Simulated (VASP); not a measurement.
# La3InN (Pm-3m) in VASP: further runs, part 2 of 2

VASP 6.6.1.

### 3 Single point, PBEsol

File INCAR:

```
SYSTEM = La3InN
  PREC = Accurate
  ENCUT = 520
  EDIFF = 1E-7
  ISMEAR = 1
  SIGMA = 0.1
  LREAL = .False.
  LASPH = .True.
  NELM = 60
  ALGO = Normal
  ISIF = 2
  LWAVE = .False.
  LCHARG = .False.
  GGA = PS
  NBANDS = 34
```

File KPOINTS:

```
regular mesh
0
Gamma
  5 5 5
  0 0 0
```

File POSCAR:

```
La3InN
1.0
    5.1275000000      0.0000000000      0.0000000000
    0.0000000000      5.1275000000      0.0000000000
    0.0000000000      0.0000000000      5.1275000000
La In N
3 1 1
Direct
    0.5000000000      0.5000000000      0.0000000000
    0.0000000000      0.5000000000      0.5000000000
    0.5000000000      0.0000000000      0.5000000000
    0.0000000000      0.0000000000      0.0000000000
    0.5000000000      0.5000000000      0.5000000000
```

Potentials or basis: VASP PAW PBE potentials, release 64 (La, In_d, N).

Started as:

```bash
$ cat potpaw_PBE.64/La/POTCAR potpaw_PBE.64/In_d/POTCAR potpaw_PBE.64/N/POTCAR > POTCAR
$ mpirun -np 1 vasp_std > vasp.out
```

OUTCAR:

```text
SYSTEM = La3InN
   PREC = Accurate
   ENCUT = 520
   EDIFF = 1E-7
   ISMEAR = 1
   LREAL = .False.
   LASPH = .True.
   NELM = 60
   ISIF = 2
   GGA = PS

 ion  position               nearest neighbor table
   1  0.500  0.500  0.000-   5 2.56   5 2.56   4 3.63   2 3.63   2 3.63   3 3.63   3 3.63   3 3.63
                             4 3.63   3 3.63   2 3.63   4 3.63   2 3.63   4 3.63
   2  0.000  0.500  0.500-   5 2.56   5 2.56   4 3.63   1 3.63   1 3.63   4 3.63   3 3.63   4 3.63
                             4 3.63   1 3.63   3 3.63   3 3.63   1 3.63   3 3.63
   3  0.500  0.000  0.500-   5 2.56   5 2.56   4 3.63   1 3.63   1 3.63   4 3.63   1 3.63   2 3.63
                             2 3.63   1 3.63   2 3.63   4 3.63   4 3.63   2 3.63
   4  0.000  0.000  0.000-   1 3.63   2 3.63   3 3.63   2 3.63   3 3.63   1 3.63   2 3.63   2 3.63
                             1 3.63   3 3.63   3 3.63   1 3.63
   5  0.500  0.500  0.500-   1 2.56   2 2.56   3 2.56   1 2.56   3 2.56   2 2.56

  LATTYP: Found a simple cubic cell.
 ALAT       =     5.1275000000

  Lattice vectors:

 A1 = (   5.1275000000,   0.0000000000,   0.0000000000)
 A2 = (   0.0000000000,   5.1275000000,   0.0000000000)
 A3 = (   0.0000000000,   0.0000000000,   5.1275000000)

Analysis of symmetry for initial positions (statically):
=====================================================================
 Subroutine PRICEL returns:
 Original cell was already a primitive cell.

 Routine SETGRP: Setting up the symmetry group for a
 simple cubic supercell.

 Subroutine GETGRP returns: Found 48 space group operations
 (whereof 48 operations were pure point group operations)
 out of a pool of 48 trial point group operations.

The static configuration has the point symmetry O_h .

Analysis of symmetry for dynamics (positions and initial velocities):
=====================================================================
 Subroutine PRICEL returns:
 Original cell was already a primitive cell.

 Routine SETGRP: Setting up the symmetry group for a
 simple cubic supercell.

[... 118 lines left out ...]
  Thomas-Fermi vector in A             =   2.320243
   LORBIT       =      0    0 simple, 1 ext, 2 COOP (PROOUT), +10 PAW based schemes
   GGA     = PS    functional components
   LHFCALC =     F    Hartree Fock is set to
   AEXX    =    0.0000 exact exchange contribution
   IVDW    =     0    specifies the selected vdW correction
   LEPSILON=     F    determine dielectric tensor
   LRPA    =     F    only Hartree local field effects (RPA)
 non-spin polarized calculation
 Methfessel and Paxton  Order N= 1 SIGMA  =   0.10
  energy-cutoff  :      520.00
  volume of cell :      134.81
 maximum number of plane-waves:      3695
 NGX is ok and might be reduce to    40
   NGX = 19   NGY = 19   NGZ = 19

 number of electron      50.9999987 magnetization

 Free energy of the ion-electron system (eV)
  ---------------------------------------------------
  ext. energy  EPLUGINS =         0.00000000
  ---------------------------------------------------
  free energy    TOTEN  =       -32.20825599 eV

  energy without entropy =      -32.19917724  energy(sigma->0) =      -32.20522974

 E-fermi :   7.9963     XC(G=0): -10.2039

 val. band max:        7.9671267937   @ k =   0.2000   0.2000   0.2000
 cond. band min:       8.0115399525   @ k =   0.4000   0.2000   0.0000
 fundamental gap:      0.0444131589
 Fermi energy:         7.9962794292

 k-point     1 :       0.0000    0.0000    0.0000
  band No.  band energies     occupation
      1     -24.6302      2.00000
      2     -24.3225      2.00000
      3     -24.3225      2.00000
      4      -8.9463      2.00000
      5      -8.9463      2.00000
      6      -8.9463      2.00000
[... 359 lines left out ...]
     33      10.0612      0.00000
     34      10.1041      0.00000

------------------------ aborting loop because EDIFF is reached ----------------------------------------

  FORCE on cell =-STRESS in cart. coord.  units (eV):
  Direction    XX          YY          ZZ          XY          YZ          ZX
  --------------------------------------------------------------------------------------
  -------------------------------------------------------------------------------------
  Total       -1.9752729     -1.9752729     -1.9752729      0.0000000      0.0000000     -0.0000000
  in kB      -23.4758154    -23.4758154    -23.4758154      0.0000000      0.0000000     -0.0000000
  external PRESSURE =     -23.4758154 kB  Pullay stress =       0.0000000 kB

 VOLUME and BASIS-vectors are now :
 -----------------------------------------------------------------------------
  energy-cutoff  :      520.00
  volume of cell :      134.81
      direct lattice vectors                 reciprocal lattice vectors
     5.127500000  0.000000000  0.000000000     0.195026816  0.000000000  0.000000000
     0.000000000  5.127500000  0.000000000     0.000000000  0.195026816  0.000000000
     0.000000000  0.000000000  5.127500000     0.000000000  0.000000000  0.195026816

 POSITION                                       TOTAL-FORCE (eV/Angst)
 -----------------------------------------------------------------------------------
      2.56375      2.56375      0.00000         0.000000      0.000000      0.000000
      0.00000      2.56375      2.56375         0.000000      0.000000      0.000000
      2.56375      0.00000      2.56375         0.000000      0.000000      0.000000
      0.00000      0.00000      0.00000         0.000000      0.000000      0.000000
      2.56375      2.56375      2.56375         0.000000      0.000000      0.000000
 -----------------------------------------------------------------------------------
    total drift:                                0.000000      0.000000     -0.000000

  FREE ENERGIE OF THE ION-ELECTRON SYSTEM (eV)
  ---------------------------------------------------
  free  energy   TOTEN  =       -32.2082559868 eV

  energy  without entropy=      -32.1991772388  energy(sigma->0) =      -32.20522974
```

OSZICAR:

```text
N       E                     dE             d eps       ncg     rms          rms(c)
DAV:   1     0.645703464473E+03    0.64570E+03   -0.18359E+04   680   0.215E+03
DAV:   2     0.139079887649E+03   -0.50662E+03   -0.49022E+03   968   0.424E+02
DAV:   3    -0.968213656829E+01   -0.14876E+03   -0.14608E+03  1064   0.263E+02
[... 12 lines left out ...]
DAV:  16    -0.322082553544E+02   -0.24306E-05   -0.21095E-05  1296   0.242E-02    0.432E-03
DAV:  17    -0.322082556426E+02   -0.28825E-06   -0.77927E-06  1112   0.157E-02    0.879E-04
DAV:  18    -0.322082558920E+02   -0.24940E-06   -0.19196E-06  1064   0.852E-03    0.669E-04
DAV:  19    -0.322082560294E+02   -0.13742E-06   -0.74724E-07   896   0.551E-03    0.502E-04
DAV:  20    -0.322082559868E+02    0.42654E-07   -0.18973E-07   824   0.441E-03
   1 F= -.32208256E+02 E0= -.32205230E+02  d E =-.907875E-02
```

Run time: 90 s. Hardware: 1 thread of Intel Xeon Platinum 8175M at 2.50GHz (Skylake/Cascade Lake), shared host; peak memory 0.27 GiB.

What came out:

```
Free energy : -32.2083 eV
Pressure    : -2.3 GPa
```

Caveat: the PAW data sets were made with another functional, which shifts forces and pressure a little; spin-orbit coupling is left out, which moves the levels of the heavy elements.
